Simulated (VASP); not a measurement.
# SrMn2As2 (P-3m1) in VASP: further runs

SrMn2As2 is run at these levels: PBEsol; tasks: single point.

Everything below comes from runs of VASP 6.6.1. Logs are shortened: lines on timing, memory, paths and dates and some standing lists are left out, and cuts for length are marked.

## 1. The cell of the first run

The structure is trigonal, space group P-3m1 (No. 164). Conventional cell: a = 4.007 Å, b = 4.007 Å, c = 7.227 Å, α = 90.00°, β = 90.00°, γ = 120.00°. Sr (site symmetry -3m) has 6 As at 3.08 Å and 6 Mn at 3.63 Å and 6 Sr at 4.01 Å within 4.1 Å. Mn (site symmetry 3m) has 4 As at 2.39 to 2.44 Å and 3 Mn at 2.83 Å within 3.2 Å. As (site symmetry 3m) has 4 Mn at 2.39 to 2.44 Å and 3 Sr at 3.08 Å within 3.2 Å.

## 2. Single point, PBEsol, collinear spin, ferromagnetic start

Contents of INCAR:

```
SYSTEM = SrMn2As2
PREC = Accurate
ENCUT = 520
EDIFF = 1E-6
ISMEAR = 1
SIGMA = 0.1
LREAL = .False.
LASPH = .True.
NELM = 150
ALGO = Normal
ISIF = 2
LWAVE = .False.
LCHARG = .True.
ISPIN = 2
MAGMOM = 0 2.8 2.8 0 0
LORBIT = 11
LMAXMIX = 4
GGA = PS
LELF = .True.
LVHAR = .True.
NBANDS = 35
```

Contents of KPOINTS:

```
regular mesh
0
Gamma
  8 8 4
  0 0 0
```

Contents of POSCAR:

```
SrMn2As2
1.0
    4.0072066502      0.0000000000      0.0000000000
   -2.0036033251      3.4703427438      0.0000000000
    0.0000000000      0.0000000000      7.2268417886
Sr Mn As
1 2 2
Direct
    0.0000000000      0.0000000000      0.0000000000
    0.6666666667      0.3333333333      0.3876830000
    0.3333333333      0.6666666667      0.6123170000
    0.6666666667      0.3333333333      0.7179570000
    0.3333333333      0.6666666667      0.2820430000
```

Potentials or basis: VASP PAW PBE potentials, release 64 (Sr_sv, Mn_pv, As).

Command:

```bash
$ cat potpaw_PBE.64/Sr_sv/POTCAR potpaw_PBE.64/Mn_pv/POTCAR potpaw_PBE.64/As/POTCAR > POTCAR
$ mpirun -np 1 vasp_std > vasp.out
```

OUTCAR:

```text
SYSTEM = SrMn2As2
   PREC = Accurate
   ENCUT = 520
   EDIFF = 1E-6
   ISMEAR = 1
   LREAL = .False.
   LASPH = .True.
   NELM = 150
   ISIF = 2
   ISPIN = 2
   LORBIT = 11
   GGA = PS

 ion  position               nearest neighbor table
   1  0.000  0.000  0.000-   5 3.08   4 3.08   5 3.08   4 3.08   4 3.08   5 3.08   3 3.63   2 3.63
                             3 3.63   2 3.63   3 3.63   2 3.63
   2  0.667  0.333  0.388-   4 2.39   5 2.44   5 2.44   5 2.44   3 2.83   3 2.83   3 2.83   1 3.63
                             1 3.63   1 3.63
   3  0.333  0.667  0.612-   5 2.39   4 2.44   4 2.44   4 2.44   2 2.83   2 2.83   2 2.83   1 3.63
                             1 3.63   1 3.63
   4  0.667  0.333  0.718-   2 2.39   3 2.44   3 2.44   3 2.44   1 3.08   1 3.08   1 3.08
   5  0.333  0.667  0.282-   3 2.39   2 2.44   2 2.44   2 2.44   1 3.08   1 3.08   1 3.08

  LATTYP: Found a hexagonal cell.
 ALAT       =     4.0072066502
 C/A-ratio  =     1.8034612186

  Lattice vectors:

 A1 = (   4.0072066502,   0.0000000000,   0.0000000000)
 A2 = (  -2.0036033251,   3.4703427438,   0.0000000000)
 A3 = (   0.0000000000,   0.0000000000,   7.2268417886)

Analysis of symmetry for initial positions (statically):
=====================================================================
 Subroutine PRICEL returns:
 Original cell was already a primitive cell.

 Routine SETGRP: Setting up the symmetry group for a
 hexagonal supercell.

 Subroutine GETGRP returns: Found 12 space group operations
 (whereof 12 operations were pure point group operations)
 out of a pool of 24 trial point group operations.

The static configuration has the point symmetry D_3d.

Analysis of symmetry for dynamics (positions and initial velocities):
=====================================================================
 Subroutine PRICEL returns:
 Original cell was already a primitive cell.

 Routine SETGRP: Setting up the symmetry group for a
 hexagonal supercell.

 Subroutine GETGRP returns: Found 12 space group operations
 (whereof 12 operations were pure point group operations)
 out of a pool of 24 trial point group operations.

The dynamic configuration has the point symmetry D_3d.

Analysis of structural, dynamic, and magnetic symmetry:
=====================================================================
 Subroutine PRICEL returns:
 Original cell was already a primitive cell.

 Routine SETGRP: Setting up the symmetry group for a
 hexagonal supercell.

 Subroutine GETGRP returns: Found 12 space group operations
 (whereof 12 operations were pure point group operations)
 out of a pool of 24 trial point group operations.

The overall configuration has the point symmetry D_3d.

 Subroutine INISYM returns: Found 12 space group operations
 (whereof 12 operations are pure point group operations),
 and found     1 'primitive' translations

----------------------------------------------------------------------------------------

                                     Primitive cell

  volume of cell :     100.4992

  direct lattice vectors                    reciprocal lattice vectors
     4.007206650  0.000000000  0.000000000     0.249550394  0.144077988  0.000000000
    -2.003603325  3.470342744  0.000000000     0.000000000  0.288155976  0.000000000
     0.000000000  0.000000000  7.226841789     0.000000000  0.000000000  0.138373031

  length of vectors
     4.007206650  4.007206639  7.226841789     0.288155975  0.288155976  0.138373031

  position of ions in fractional coordinates (direct lattice)
     0.000000000  0.000000000  0.000000000
     0.666666667  0.333333333  0.387683000
     0.333333333  0.666666667  0.612317000
     0.666666667  0.333333333  0.717957000
     0.333333333  0.666666667  0.282043000

  ion indices of the primitive-cell ions
   primitive index   ion index
                 1           1
                 2           2
                 3           3
                 4           4
                 5           5

----------------------------------------------------------------------------------------

 KPOINTS: regular mesh

Automatic generation of k-mesh.
 Grid dimensions read from file:
 generate k-points for:    8    8    4

 Generating k-lattice:

  Cartesian coordinates                     Fractional coordinates (reciprocal lattice)
     0.031193799  0.018009748  0.000000000     0.125000000  0.000000000  0.000000000
     0.000000000  0.036019497  0.000000000     0.000000000  0.125000000  0.000000000
     0.000000000  0.000000000  0.034593258     0.000000000  0.000000000  0.250000000

  Length of vectors
     0.036019497  0.036019497  0.034593258

  Shift w.r.t. Gamma in fractional coordinates (k-lattice)
     0.000000000  0.000000000  0.000000000

 Subroutine IBZKPT returns following result:
 ===========================================

 Found     35 irreducible k-points:

 Following reciprocal coordinates:
            Coordinates               Weight
  0.000000  0.000000  0.000000      1.000000
  0.125000  0.000000  0.000000      6.000000
  0.250000  0.000000  0.000000      6.000000
  0.375000  0.000000  0.000000      6.000000
  0.500000  0.000000  0.000000      3.000000
  0.125000  0.125000  0.000000      6.000000
[... 16 lines left out ...]
 -0.125000  0.500000  0.250000     12.000000
  0.250000  0.250000  0.250000     12.000000
 [... further k-points ...]
   k-points           NKPTS =     35   k-points in BZ     NKDIM =     35   number of bands    NBANDS=     35
   number of dos      NEDOS =    301   number of ions     NIONS =      5
   total plane-waves  NPLWV =  48600
   dimension x,y,z NGX =    30 NGY =   30 NGZ =   54
   dimension x,y,z NGXF=    60 NGYF=   60 NGZF=  108
   ions per type =               1   2   2
   NGX,Y,Z   is equivalent  to a cutoff of  12.45, 12.45, 12.42 a.u.
   NGXF,Y,Z  is equivalent  to a cutoff of  24.89, 24.89, 24.84 a.u.
 SYSTEM =  SrMn2As2
   PREC   = accura    normal or accurate (medium, high low for compatibility)
   ISTART =      0    job   : 0-new  1-cont  2-samecut
   ICHARG =      2    charge: 1-file 2-atom 10-const
   ISPIN  =      2    spin polarized calculation?
   LNONCOLLINEAR =      F non collinear calculations
   LSORBIT =      F    spin-orbit coupling
   LASPH  =      T    aspherical Exc in radial PAW
   ENCUT  =  520.0 eV  38.22 Ry    6.18 a.u.   7.45  7.45 13.44*2*pi/ulx,y,z
   NELM   =    150;   NELMIN=  2; NELMDL= -5     # of ELM steps
   EDIFF  = 0.1E-05   stopping-criterion for ELM
   LREAL  =      F    real-space projection
   EDIFFG = 0.1E-04   stopping-criterion for IOM
   NSW    =      0    number of steps for IOM
   IBRION =     -1    ionic relax: 0-MD 1-quasi-New 2-CG
   NFREE  =      0    steps in history (QN), initial steepest desc. (CG)
   ISIF   =      2    stress and relaxation
   ISYM   =      2    0-nonsym 1-usesym 2-fastsym
   POTIM  = 0.5000    time-step for ionic-motion
   TEBEG  =    0.0;   TEEND  =   0.0 temperature during run
   PSTRESS=    0.0 pullay stress
   NELECT =      46.0000    total number of electrons
   NUPDOWN=      -1.0000    fix difference up-down
   EMIN   =  10.00;   EMAX   =-10.00  energy-range for DOS
   EFERMI =   0.00;   METHOD = LEGACY
   ISMEAR =     1;   SIGMA  =   0.10  broadening in eV -4-tet -1-fermi 0-gaus
   EFERMI_NEDOS =   21; number of points for ismear=-14 and -15
   IALGO  =     38    algorithm
   IMIX   =      4    mixing-type and parameters
     AMIX     =   0.40;   BMIX     =  1.00
     AMIX_MAG =   1.60;   BMIX_MAG =  1.00
  volume/ion in A,a.u.               =      20.10       135.64
  Fermi-wavevector in a.u.,A,eV,Ry     =   1.261653  2.384178 21.657319  1.591768
  Thomas-Fermi vector in A             =   2.395101
   LORBIT       =     11    0 simple, 1 ext, 2 COOP (PROOUT), +10 PAW based schemes
   GGA     = PS    functional components
   LHFCALC =     F    Hartree Fock is set to
   AEXX    =    0.0000 exact exchange contribution
   IVDW    =     0    specifies the selected vdW correction
   LEPSILON=     F    determine dielectric tensor
   LRPA    =     F    only Hartree local field effects (RPA)
 spin polarized calculation
 Methfessel and Paxton  Order N= 1 SIGMA  =   0.10
  energy-cutoff  :      520.00
  volume of cell :      100.50
 maximum number of plane-waves:      2739
 NGX is ok and might be reduce to    30
   NGX = 15   NGY = 15   NGZ = 27

 number of electron      45.9999994 magnetization       5.1301805

 Free energy of the ion-electron system (eV)
  ---------------------------------------------------
  ext. energy  EPLUGINS =         0.00000000
  ---------------------------------------------------
  free energy    TOTEN  =       -33.53933185 eV

  energy without entropy =      -33.54031099  energy(sigma->0) =      -33.53965823

 E-fermi :   5.1490     XC(G=0): -10.5455

 val. band max:        5.1405589090   @ k =   0.3750   0.2500   0.5000
 cond. band min:       5.1571805393   @ k =   0.3750   0.0000   0.0000
 fundamental gap:      0.0166216302
 Fermi energy:         5.1489852717

 spin component 1

 k-point     1 :       0.0000    0.0000    0.0000
  band No.  band energies     occupation
      1     -43.8152      1.00000
      2     -43.8152      1.00000
      3     -43.7716      1.00000
      4     -43.7716      1.00000
      5     -43.6456      1.00000
      6     -43.6055      1.00000
[... 901 lines left out ...]
     34      11.7115      0.00000
     35      11.8603      0.00000

 [... further k-points ...]

 spin component 2

 k-point     1 :       0.0000    0.0000    0.0000
  band No.  band energies     occupation
      1     -41.1798      1.00000
      2     -41.1348      1.00000
      3     -41.0343      1.00000
      4     -41.0343      1.00000
      5     -40.9846      1.00000
      6     -40.9846      1.00000
[... 901 lines left out ...]
     34      11.7682      0.00000
     35      12.0662      0.00000

 [... further k-points ...]
[... 5 lines left out ...]
  --------------------------------------------------------------------------------------
  -------------------------------------------------------------------------------------
  Total       -1.0536831     -1.0536830     -0.7143713     -0.0000000      0.0000000      0.0000000
  in kB      -16.7980134    -16.7980133    -11.3886413     -0.0000000      0.0000000      0.0000000
  external PRESSURE =     -14.9948893 kB  Pullay stress =       0.0000000 kB

 VOLUME and BASIS-vectors are now :
 -----------------------------------------------------------------------------
  energy-cutoff  :      520.00
  volume of cell :      100.50
      direct lattice vectors                 reciprocal lattice vectors
     4.007206650  0.000000000  0.000000000     0.249550394  0.144077988  0.000000000
    -2.003603325  3.470342744  0.000000000     0.000000000  0.288155976  0.000000000
     0.000000000  0.000000000  7.226841789     0.000000000  0.000000000  0.138373031

 POSITION                                       TOTAL-FORCE (eV/Angst)
 -----------------------------------------------------------------------------------
      0.00000      0.00000      0.00000         0.000000      0.000000      0.000000
      2.00360      1.15678      2.80172        -0.000000      0.000000      0.069456
     -0.00000      2.31356      4.42512        -0.000000     -0.000000     -0.069456
      2.00360      1.15678      5.18856        -0.000000     -0.000000     -0.213814
     -0.00000      2.31356      2.03828         0.000000      0.000000      0.213814
 -----------------------------------------------------------------------------------
    total drift:                                0.000000     -0.000000      0.000000

  FREE ENERGIE OF THE ION-ELECTRON SYSTEM (eV)
  ---------------------------------------------------
  free  energy   TOTEN  =       -33.5393318533 eV

  energy  without entropy=      -33.5403109863  energy(sigma->0) =      -33.53965823

 total charge

# of ion       s       p       d       tot
------------------------------------------
    1        2.014   5.757   0.280   8.051
    2        0.301   6.266   5.122  11.689
    3        0.301   6.266   5.122  11.689
    4        1.205   1.622   0.056   2.883
    5        1.205   1.622   0.056   2.883
--------------------------------------------------
tot          5.025  21.532  10.636  37.194

 magnetization (x)

# of ion       s       p       d       tot
------------------------------------------
    1       -0.002  -0.003  -0.000  -0.005
    2        0.024   0.023   2.524   2.571
    3        0.024   0.023   2.524   2.571
    4       -0.005  -0.110   0.011  -0.104
    5       -0.005  -0.110   0.011  -0.104
--------------------------------------------------
tot          0.036  -0.178   5.070   4.928
```

Wall time 4.4 min (1 thread of Intel Xeon Platinum 8488C (Sapphire Rapids), shared host); peak memory 0.38 GiB.

What came out:

| Property | Result |
| --- | --- |
| Free energy | -33.5393 eV |
| Pressure | -1.5 GPa |
| Largest force | 0.214 eV/Å |
| Net moment | 5.13 μB per cell |
| Site moments | Sr -0.01; Mn +2.57; As -0.10 μB |
| Valence electrons inside the program's atomic spheres | Sr 8.05; Mn 11.69; As 2.88 |

Forces in eV/Å, atoms in the order of the input:
```
Sr   0.000  0.000  0.000
Mn   0.000  0.000  0.069
Mn   0.000  0.000 -0.069
As   0.000  0.000 -0.214
As   0.000  0.000  0.214
```

Caveat: the PAW data sets were made with another functional, which shifts forces and pressure a little; the run started ferromagnetic, and an antiferromagnetic order may lie lower in energy.

## 3. Single point, PBEsol, collinear spin, ferromagnetic start

This run uses another cell than the first one, of 20.73 Å³/atom.

Contents of INCAR:

```
PREC = Accurate
ENCUT = 520
EDIFF = 1E-6
ISMEAR = 1
SIGMA = 0.1
LREAL = F
LASPH = T
NELM = 150
ALGO = Normal
ISIF = 2
LWAVE = F
LCHARG = T
ISPIN = 2
MAGMOM = 0 2.8 2.8 0 0
LORBIT = 11
LMAXMIX = 4
GGA = PS
LELF = T
LVHAR = T
NBANDS = 35
```

Contents of KPOINTS:

```
regular mesh
0
Gamma
  8 8 4
```

Edit POSCAR of step 2 so:

```diff
@@ -2,5 +2,5 @@
 1.0
-    4.0072066502      0.0000000000      0.0000000000
-   -2.0036033251      3.4703427438      0.0000000000
-    0.0000000000      0.0000000000      7.2268417886
+    4.0489513904      0.0000000000      0.0000000000
+   -2.0244756952      3.5064947492      0.0000000000
+    0.0000000000      0.0000000000      7.3021268087
 Sr Mn As
```

Potentials or basis: VASP PAW PBE potentials, release 64 (Sr_sv, Mn_pv, As).

Command:

```bash
$ cat potpaw_PBE.64/Sr_sv/POTCAR potpaw_PBE.64/Mn_pv/POTCAR potpaw_PBE.64/As/POTCAR > POTCAR
$ mpirun -np 1 vasp_std > vasp.out
```

It took 4.4 min on 1 thread of Intel Xeon Platinum 8488C (Sapphire Rapids), shared host; peak memory 0.38 GiB.

The run converged. Its results:

```
Free energy                                           : -33.4890 eV
Pressure                                              : -3.6 GPa
Largest force                                         : 0.312 eV/Å
Net moment                                            : 5.32 μB per cell
Site moments                                          : Sr -0.00; Mn +2.66; As -0.11 μB
Valence electrons inside the program's atomic spheres : Sr 8.03; Mn 11.65; As 2.86
```

Forces in eV/Å, atoms in the order of the input:
```
Sr   0.000  0.000  0.000
Mn   0.000  0.000  0.110
Mn   0.000  0.000 -0.110
As   0.000  0.000 -0.312
As   0.000  0.000  0.312
```

Stress tensor (GPa, compression positive):
```
-3.64  0.00  0.00
 0.00 -3.64  0.00
 0.00  0.00 -3.40
```

Levels at points of the mesh, in eV from the Fermi level:
Spin up:
```
           k point  band 24  band 25  band 26  band 27  band 28  band 29
(0.00, 0.00, 0.00)     0.87     0.87     1.41     1.79     2.20     2.20
(0.50, 0.00, 0.00)    -1.07    -0.93    -0.88    -0.37     1.01     2.59
(0.00, 0.00, 0.50)    -0.01     1.17     1.17     1.47     1.47     2.97
(0.50, 0.00, 0.50)    -1.14    -1.11    -0.79     0.55     1.43     1.85
```
Spin down:
| k point | band 17 | band 18 | band 19 | band 20 | band 21 | band 22 | band 23 | band 24 |
| --- | --- | --- | --- | --- | --- | --- | --- | --- |
| (0.00, 0.00, 0.00) | -2.34 | -2.34 | -0.18 | -0.18 | 0.95 | 1.16 | 1.16 | 1.64 |
| (0.50, 0.00, 0.00) | -2.44 | -2.03 | -0.70 | -0.33 | 0.03 | 0.65 | 0.69 | 1.03 |
| (0.00, 0.00, 0.50) | -2.16 | -2.16 | -0.03 | -0.03 | 0.98 | 0.98 | 1.04 | 1.16 |
| (0.50, 0.00, 0.50) | -2.29 | -2.19 | -0.39 | -0.31 | -0.13 | 0.33 | 0.95 | 1.07 |

Caveat: the cell stands under tension; the PAW data sets were made with another functional, which shifts forces and pressure a little; the run started ferromagnetic, and an antiferromagnetic order may lie lower in energy.
